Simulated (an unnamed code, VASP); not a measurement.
**NbB2: VASP beside the unnamed code**

Aim: how closely do two programs agree when they are given the same cell, functional and k mesh? The cell is taken from a series of runs on this material, whose earlier steps may have relaxed, scaled, displaced or heated it; both programs get it as it stands.

Method: plane waves, with VASP 6.6.1 beside it; PBEsol, in the unnamed code.

## (1) Starting point

The structure is hexagonal, space group P6/mmm (No. 191). The conventional cell has a = 3.086 Å, b = 3.086 Å, c = 3.306 Å, α = 90.00°, β = 90.00°, γ = 120.00°. Nearest to Nb lie 12 B at 2.43 Å. Nearest to B lie 3 B at 1.78 Å and 6 Nb at 2.43 Å. Farther neighbours are not listed.

Coordinates:

```xyz
3
Lattice="3.0860 0.0000 0.0000 -1.5430 2.6726 0.0000 0.0000 0.0000 3.3060" Properties=species:S:1:pos:R:3 pbc="T T T"
Nb    0.0000    0.0000    0.0000
B     0.0000    1.7817    1.6530
B     1.5430    0.8909    1.6530
```

## (2) VASP: zone-centre phonons, PBEsol

Second derivatives magnify differences that forces hide, and they need a tight electronic threshold.

Lines of VASP's logs that name or quote its potential files are left out.

Input file INCAR:

```
SYSTEM = NbB2
PREC = Accurate
ENCUT = 500
EDIFF = 1E-08
NELM = 120
ISMEAR = 1
SIGMA = 0.2
LREAL = .FALSE.
ALGO = Normal
GGA = PS
NBANDS = 15
LASPH = .TRUE.
LORBIT = 11
LWAVE = .FALSE.
LCHARG = .FALSE.
ISIF = 2
IBRION = 8
GGA_COMPAT = .FALSE.
KPAR = 2
```

Input file POSCAR:

```
NbB2
1.0
    3.0860000000      0.0000000000      0.0000000000
   -1.5430000000      2.6725543961      0.0000000000
    0.0000000000      0.0000000000      3.3060000000
Nb B
1 2
Direct
    0.0000000000      0.0000000000      0.0000000000
    0.3333333333      0.6666666667      0.5000000000
    0.6666666667      0.3333333333      0.5000000000
```

Input file KPOINTS:

```
Automatic mesh
0
Gamma
18 18 16
0 0 0
```

PAW data sets: Nb_sv and B (PBE family, release 64).

Started as:

```sh
mpirun -np 2 vasp_std
```

Numbers of over 12 decimals in the logs are rounded to 6 here.

The program printed:

```text
[banner, memory and clock lines left out]
running    2 mpi-ranks, on    1 nodes
 distrk:  each k-point on    1 cores,    2 groups
 distr:  one band on    1 cores,    1 groups

 POSCAR found type information on POSCAR NbB
 POSCAR found :  2 types and       3 ions
|                                                                             |
|               ----> ADVICE to this user running VASP <----                  |
|                                                                             |
|     You enforced a specific xc type in the INCAR file but a different       |
|     [... a line on the potential file left out ...]
|     I HOPE YOU KNOW WHAT YOU ARE DOING!                                     |
|                                                                             |

 LDA part: xc-table for (Slater+PW92), standard interpolation
 POSCAR, INCAR and KPOINTS ok, starting setup
 FFT: planning ... GRIDC
 FFT: planning ... GRID_SOFT
 FFT: planning ... GRID
 WAVECAR not read
 entering main loop
       N       E                     dE             d eps       ncg     rms          rms(c)
DAV:   1     0.134699878997E+03    0.13470E+03   -0.97715E+03  9998   0.121E+03
DAV:   2    -0.241169802658E+02   -0.15882E+03   -0.15434E+03 12076   0.411E+02
DAV:   3    -0.304050956755E+02   -0.62881E+01   -0.61410E+01 15649   0.688E+01
DAV:   4    -0.306635916677E+02   -0.25850E+00   -0.25802E+00 13380   0.132E+01
DAV:   5    -0.306705207336E+02   -0.69291E-02   -0.69279E-02 16069   0.193E+00    0.121E+01
DAV:   6    -0.273853487570E+02    0.32852E+01   -0.12967E+01 16398   0.279E+01    0.302E+00
DAV:   7    -0.274062289482E+02   -0.20880E-01   -0.46646E-01 12086   0.602E+00    0.198E+00
DAV:   8    -0.274047722245E+02    0.14567E-02   -0.63377E-02 18352   0.216E+00    0.323E-01
DAV:   9    -0.274043340044E+02    0.43822E-03   -0.58530E-03 15129   0.721E-01    0.118E-01
DAV:  10    -0.274042088922E+02    0.12511E-03   -0.69814E-04 13438   0.263E-01    0.268E-02
DAV:  11    -0.274042093958E+02   -0.50355E-06   -0.38024E-05 14554   0.710E-02    0.143E-02
DAV:  12    -0.274042083582E+02    0.10376E-05   -0.25857E-06 16210   0.123E-02    0.247E-03
DAV:  13    -0.274042084574E+02   -0.99189E-07   -0.29958E-07 13111   0.597E-03    0.128E-03
DAV:  14    -0.274042084425E+02    0.14914E-07   -0.27868E-08 11855   0.168E-03    0.240E-04
DAV:  15    -0.274042084254E+02    0.17069E-07   -0.51521E-09  7928   0.798E-04    0.116E-04
DAV:  16    -0.274042084347E+02   -0.92757E-08   -0.14120E-09  6549   0.586E-04
   1 F= -.27404208E+02 E0= -.27404434E+02  d E =0.678166E-03
 Linear response reoptimize wavefunctions to high precision
DAV:   1    -0.274042084354E+02   -0.74988E-09   -0.50398E-10  7720   0.253E-04
DAV:   2    -0.274042084355E+02   -0.25466E-10   -0.22701E-10  6094   0.179E-04
 Linear response DOF=           4
 Linear response progress:
  Degree of freedom:   1/  4
       N       E                     dE             d eps       ncg     rms          rms(c)
RMM:   1    -0.549278511687E+00   -0.54928E+00    0.56608E+00 26825   0.302E+01
RMM:   2    -0.452363338561E+00    0.96915E-01   -0.47846E-01 37206   0.553E+00    0.174E-01
RMM:   3    -0.451530879919E+00    0.83246E-03   -0.37298E-02 47390   0.152E+00    0.893E-02
RMM:   4    -0.451804847925E+00   -0.27397E-03   -0.10739E-02 61336   0.538E-01    0.346E-02
RMM:   5    -0.452075920287E+00   -0.27107E-03   -0.12033E-03 60725   0.198E-01    0.240E-02
RMM:   6    -0.451975936554E+00    0.99984E-04   -0.47339E-04 58797   0.112E-01    0.565E-03
RMM:   7    -0.451912179988E+00    0.63757E-04   -0.18270E-04 62245   0.553E-02    0.433E-03
RMM:   8    -0.451872441562E+00    0.39738E-04   -0.98676E-05 65288   0.321E-02    0.131E-03
RMM:   9    -0.451871409060E+00    0.10325E-05   -0.47677E-05 63795   0.198E-02    0.393E-04
RMM:  10    -0.451878233532E+00   -0.68245E-05   -0.28894E-05 64283   0.130E-02    0.351E-04
RMM:  11    -0.451874031336E+00    0.42022E-05   -0.23282E-05 61706   0.940E-03    0.675E-04
RMM:  12    -0.451883669151E+00   -0.96378E-05   -0.18667E-05 54579   0.762E-03    0.554E-04
RMM:  13    -0.451888769866E+00   -0.51007E-05   -0.13380E-05 64280   0.544E-03    0.346E-04
RMM:  14    -0.451890578114E+00   -0.18082E-05   -0.99178E-06 67118   0.417E-03    0.342E-04
[...]
RMM:  23    -0.451905905601E+00   -0.60282E-06    0.20820E-06 62290   0.900E-04    0.744E-05
RMM:  24    -0.451905886761E+00    0.18841E-07    0.28716E-06 60532   0.791E-04    0.899E-05
RMM:  25    -0.451906388746E+00   -0.50199E-06   -0.14486E-06 57141   0.699E-04    0.103E-04
RMM:  26    -0.451906967775E+00   -0.57903E-06   -0.62663E-06 59213   0.621E-04    0.112E-04
RMM:  27    -0.451906610030E+00    0.35775E-06   -0.31047E-06 55907   0.554E-04    0.127E-04
RMM:  28    -0.451906970219E+00   -0.36019E-06   -0.65460E-06 61083   0.491E-04    0.138E-04
RMM:  29    -0.451907011760E+00   -0.41541E-07   -0.59891E-06 56629   0.440E-04    0.144E-04
RMM:  30    -0.451906835639E+00    0.17612E-06   -0.40598E-06 55969   0.392E-04    0.153E-04
 first order change of Fermi-energy  -0.10575E-02
 force on displaced ion       1 direction 1 : -11.882   0.000   0.000
 Linear response progress:
  Degree of freedom:   2/  4
       N       E                     dE             d eps       ncg     rms          rms(c)
RMM:   1    -0.605723318483E+00   -0.60572E+00    0.52294E+00 11066   0.299E+01
RMM:   2    -0.514722253535E+00    0.91001E-01   -0.48379E-01 15095   0.543E+00    0.179E-01
RMM:   3    -0.513807068049E+00    0.91519E-03   -0.34514E-02 18366   0.143E+00    0.954E-02
RMM:   4    -0.514649676110E+00   -0.84261E-03   -0.11422E-02 22356   0.508E-01    0.423E-02
RMM:   5    -0.514931431317E+00   -0.28176E-03   -0.11654E-03 23849   0.174E-01    0.299E-02
RMM:   6    -0.514699375479E+00    0.23206E-03   -0.44218E-04 22260   0.103E-01    0.771E-03
RMM:   7    -0.514704430211E+00   -0.50547E-05   -0.14611E-04 24571   0.442E-02    0.238E-03
RMM:   8    -0.514645260481E+00    0.59170E-04   -0.70735E-05 24922   0.253E-02    0.153E-03
RMM:   9    -0.514638308276E+00    0.69522E-05   -0.36741E-05 25653   0.152E-02    0.774E-04
RMM:  10    -0.514644516129E+00   -0.62079E-05   -0.21313E-05 25265   0.988E-03    0.384E-04
RMM:  11    -0.514644608825E+00   -0.92696E-07   -0.11973E-05 26104   0.660E-03    0.409E-04
RMM:  12    -0.514641513417E+00    0.30954E-05   -0.73470E-06 24339   0.489E-03    0.435E-04
RMM:  13    -0.514643350629E+00   -0.18372E-05   -0.44664E-06 24932   0.361E-03    0.399E-04
 first order change of Fermi-energy   0.68352E-03
 force on displaced ion       1 direction 3 :  -0.000  -0.000 -15.545
 Linear response progress:
  Degree of freedom:   3/  4
       N       E                     dE             d eps       ncg     rms          rms(c)
RMM:   1    -0.492373083362E-01   -0.49237E-01   -0.26825E-02109579   0.118E+00
RMM:   2    -0.439549439031E-01    0.52824E-02   -0.27652E-03 83412   0.351E-01    0.154E-01
RMM:   3    -0.438773414381E-01    0.77602E-04   -0.96491E-04 87326   0.167E-01    0.762E-02
RMM:   4    -0.444314328676E-01   -0.55409E-03   -0.61857E-04 83708   0.131E-01    0.845E-03
RMM:   5    -0.444204211518E-01    0.11012E-04   -0.97893E-05100976   0.470E-02    0.345E-03
RMM:   6    -0.444253110609E-01   -0.48899E-05   -0.17533E-05107361   0.158E-02    0.204E-03
RMM:   7    -0.444270551877E-01   -0.17441E-05   -0.32649E-06106494   0.660E-03    0.433E-04
RMM:   8    -0.444252947325E-01    0.17605E-05   -0.72610E-07111888   0.286E-03    0.156E-04
RMM:   9    -0.444265286100E-01   -0.12339E-05   -0.18959E-07113216   0.120E-03    0.888E-05
RMM:  10    -0.444259082181E-01    0.62039E-06   -0.50623E-08113628   0.548E-04    0.353E-05
RMM:  11    -0.444261500325E-01   -0.24181E-06   -0.15598E-08114218   0.252E-04    0.127E-05
RMM:  12    -0.444261232933E-01    0.26739E-07   -0.13382E-08116091   0.118E-04    0.694E-06
RMM:  13    -0.444261273145E-01   -0.40212E-08   -0.10376E-08112058   0.582E-05    0.346E-06
 first order change of Fermi-energy   0.41497E-04
 force on displaced ion       2 direction 1 : -16.343  -0.003   0.000
 Linear response progress:
  Degree of freedom:   4/  4
       N       E                     dE             d eps       ncg     rms          rms(c)
RMM:   1    -0.482119877600E-01   -0.48212E-01   -0.89475E-03 38338   0.127E+00
RMM:   2    -0.444531875557E-01    0.37588E-02   -0.23572E-03 28990   0.361E-01    0.117E-01
RMM:   3    -0.444119451759E-01    0.41242E-04   -0.10808E-03 31194   0.180E-01    0.557E-02
RMM:   4    -0.447975849278E-01   -0.38564E-03   -0.47199E-04 31952   0.112E-01    0.118E-02
RMM:   5    -0.448465603838E-01   -0.48975E-04   -0.82644E-05 35949   0.485E-02    0.347E-03
RMM:   6    -0.448669564858E-01   -0.20396E-04   -0.16799E-05 36591   0.178E-02    0.123E-03
RMM:   7    -0.448566609085E-01    0.10296E-04   -0.33326E-06 37200   0.747E-03    0.374E-04
RMM:   8    -0.448601400682E-01   -0.34792E-05   -0.98317E-07 36624   0.371E-03    0.306E-04
RMM:   9    -0.448583710336E-01    0.17690E-05   -0.28416E-07 37332   0.181E-03    0.511E-05
RMM:  10    -0.448584209026E-01   -0.49869E-07   -0.94180E-08 39802   0.819E-04    0.460E-05
RMM:  11    -0.448582703238E-01    0.15058E-06   -0.30238E-08 38727   0.371E-04    0.445E-06
RMM:  12    -0.448582897748E-01   -0.19451E-07   -0.20566E-08 40499   0.176E-04    0.517E-06
RMM:  13    -0.448582772830E-01    0.12492E-07   -0.51352E-09 39668   0.840E-05    0.234E-06
RMM:  14    -0.448582441835E-01    0.33099E-07   -0.62868E-09 37465   0.471E-05    0.594E-06
RMM:  15    -0.448582688872E-01   -0.24704E-07   -0.14730E-09 35026   0.301E-05    0.201E-06
RMM:  16    -0.448582639657E-01    0.49216E-08   -0.27823E-09 38250   0.174E-05    0.678E-07
 first order change of Fermi-energy  -0.55717E-05
 force on displaced ion       2 direction 3 :   0.000  -0.000  -9.875
 Linear response finished
```

From OUTCAR (step 2):

```text
ion  position               nearest neighbor table
   1  0.000  0.000  0.000-   2 2.43   3 2.43   2 2.43   3 2.43   3 2.43   3 2.43   2 2.43   2 2.43
                             3 2.43   3 2.43   2 2.43   2 2.43
   2  0.333  0.667  0.500-   3 1.78   3 1.78   3 1.78   1 2.43   1 2.43   1 2.43   1 2.43   1 2.43
                             1 2.43
   3  0.667  0.333  0.500-   2 1.78   2 1.78   2 1.78   1 2.43   1 2.43   1 2.43   1 2.43   1 2.43
                             1 2.43

  LATTYP: Found a hexagonal cell.
 ALAT       =     3.0860000000
 C/A-ratio  =     1.0712896954

 Subroutine GETGRP returns: Found 24 space group operations
 (whereof 24 operations were pure point group operations)

The static configuration has the point symmetry D_6h.

 Found    333 irreducible k-points:

   k-points           NKPTS =    333   k-points in BZ     NKDIM =    333   number of bands    NBANDS=     15

   dimension x,y,z NGX =    24 NGY =   24 NGZ =   24
   dimension x,y,z NGXF=    48 NGYF=   48 NGZF=   48

   ENCUT  =  500.0 eV  36.75 Ry    6.06 a.u.   5.63  5.63  6.03*2*pi/ulx,y,z

   NELECT =      19.0000    total number of electrons

 k-points in reciprocal lattice and weights: Automatic mesh
   0.00000000  0.00000000  0.00000000       0.000
   0.05555556  0.00000000  0.00000000       0.001
   0.11111111  0.00000000  0.00000000       0.001
   0.16666667  0.00000000  0.00000000       0.001
   0.22222222  0.00000000  0.00000000       0.001
   0.27777778  0.00000000  0.00000000       0.001
   0.33333333  0.00000000  0.00000000       0.001
   0.38888889 -0.00000000  0.00000000       0.001
   0.44444444  0.00000000  0.00000000       0.001
[...]
0.33333333  0.27777778  0.50000000       0.002
   0.33333333  0.33333333  0.50000000       0.000

 average (electrostatic) potential at core
       1 -76.4890       2 -20.7785       3 -20.7785

  Total        0.2115070      0.2115070     -0.2862056      0.0000000      0.0000000     -0.0000000
  in kB       12.4282495     12.4282495    -16.8175746      0.0000000      0.0000000     -0.0000000
  external PRESSURE =       2.6796414 kB  Pullay stress =       0.0000000 kB

  energy-cutoff  :      500.00
  volume of cell :       27.27
      direct lattice vectors                 reciprocal lattice vectors
     3.086000000  0.000000000  0.000000000     0.324044070  0.187086931  0.000000000
    -1.543000000  2.672554396  0.000000000     0.000000000  0.374173862  0.000000000
     0.000000000  0.000000000  3.306000000     0.000000000  0.000000000  0.302480339

 POSITION                                       TOTAL-FORCE (eV/Angst)
 -----------------------------------------------------------------------------------
      0.00000      0.00000      0.00000         0.000000     -0.000000      0.000000
     -0.00000      1.78170      1.65300         0.000000     -0.000000     -0.000000
      1.54300      0.89085      1.65300        -0.000000      0.000000      0.000000
 -----------------------------------------------------------------------------------
    total drift:                               -0.000000      0.000000      0.000000

 Eigenvectors and eigenvalues of the dynamical matrix
 ----------------------------------------------------

   1 f  =   24.602293 THz   154.580763 2PiTHz  820.644146 cm-1   101.746861 meV
             X         Y         Z           dx          dy          dz
      0.000000  0.000000  0.000000    -0.000000    0.000000    0.000000
     -0.000000  1.781703  1.653000     0.000001   -0.707107    0.000000
      1.543000  0.890851  1.653000    -0.000001    0.707107    0.000000

   2 f  =   24.602293 THz   154.580763 2PiTHz  820.644146 cm-1   101.746861 meV
             X         Y         Z           dx          dy          dz
      0.000000  0.000000  0.000000    -0.000000   -0.000000   -0.000000
     -0.000000  1.781703  1.653000     0.707107    0.000001    0.000000
      1.543000  0.890851  1.653000    -0.707107   -0.000001   -0.000000

   3 f  =   16.525455 THz   103.832497 2PiTHz  551.229851 cm-1    68.343760 meV
             X         Y         Z           dx          dy          dz
      0.000000  0.000000  0.000000    -0.000000    0.000000    0.000000
     -0.000000  1.781703  1.653000     0.000000   -0.000000   -0.707107
      1.543000  0.890851  1.653000     0.000000   -0.000000    0.707107

   4 f  =   14.637644 THz    91.971033 2PiTHz  488.259263 cm-1    60.536406 meV
             X         Y         Z           dx          dy          dz
      0.000000  0.000000  0.000000    -0.000000    0.000000    0.436868
     -0.000000  1.781703  1.653000     0.000000   -0.000000   -0.636061
      1.543000  0.890851  1.653000     0.000000   -0.000000   -0.636061

   5 f  =   12.840653 THz    80.680202 2PiTHz  428.318079 cm-1    53.104650 meV
             X         Y         Z           dx          dy          dz
      0.000000  0.000000  0.000000    -0.000016   -0.435385    0.000000
     -0.000000  1.781703  1.653000     0.000024    0.636569   -0.000000
      1.543000  0.890851  1.653000     0.000024    0.636569   -0.000000

   6 f  =   12.840653 THz    80.680202 2PiTHz  428.318079 cm-1    53.104650 meV
             X         Y         Z           dx          dy          dz
      0.000000  0.000000  0.000000     0.435385   -0.000016    0.000000
     -0.000000  1.781703  1.653000    -0.636569    0.000024   -0.000000
      1.543000  0.890851  1.653000    -0.636569    0.000024   -0.000000

   7 f/i=    0.012701 THz     0.079804 2PiTHz    0.423669 cm-1     0.052528 meV
             X         Y         Z           dx          dy          dz
      0.000000  0.000000  0.000000    -0.683153   -0.586295   -0.000000
     -0.000000  1.781703  1.653000    -0.233623   -0.200500   -0.000000
      1.543000  0.890851  1.653000    -0.233623   -0.200500   -0.000000

   8 f/i=    0.012701 THz     0.079804 2PiTHz    0.423669 cm-1     0.052528 meV
             X         Y         Z           dx          dy          dz
      0.000000  0.000000  0.000000     0.586295   -0.683153    0.000000
     -0.000000  1.781703  1.653000     0.200500   -0.233623    0.000000
      1.543000  0.890851  1.653000     0.200500   -0.233623    0.000000

   9 f/i=    0.038593 THz     0.242486 2PiTHz    1.287318 cm-1     0.159607 meV
             X         Y         Z           dx          dy          dz
      0.000000  0.000000  0.000000    -0.000000    0.000000    0.899526
     -0.000000  1.781703  1.653000    -0.000000    0.000000    0.308912
      1.543000  0.890851  1.653000    -0.000000    0.000000    0.308912

 ELASTIC MODULI CONTR FROM IONIC RELAXATION (kBar)
 Direction    XX          YY          ZZ          XY          YZ          ZX
 --------------------------------------------------------------------------------
 XX          -0.0622      0.0622      0.0000     -0.0000     -0.0000      0.0000
 YY           0.0622     -0.0622     -0.0000      0.0000      0.0000      0.0000
 ZZ           0.0000     -0.0000     -0.0000      0.0000      0.0000      0.0000
 XY          -0.0000      0.0000      0.0000     -0.0622     -0.0000      0.0000
 YZ          -0.0000      0.0000      0.0000     -0.0000     -0.0000      0.0000
 ZX           0.0000      0.0000      0.0000      0.0000      0.0000      0.0000
 --------------------------------------------------------------------------------
```

This run has no spin polarisation. Its electron count is odd, so without a moment it is a metal by construction.

(Continued in part 2 of 2.)

[Lines on the potential files, build, host, timing and source positions are cut from VASP's logs without a mark.]

[Logs are printed without paths, hosts, clocks, repeated set-up lines and the standing remarks that a program may print on its own settings, such as how far it seeks lower states.]

[Hosts, paths, dates, database ids (printed as entryN), source tags and the programs' standing remarks are cut or masked in the printed files.]

[VASP runs that did not converge can be left out without a line of their own.]
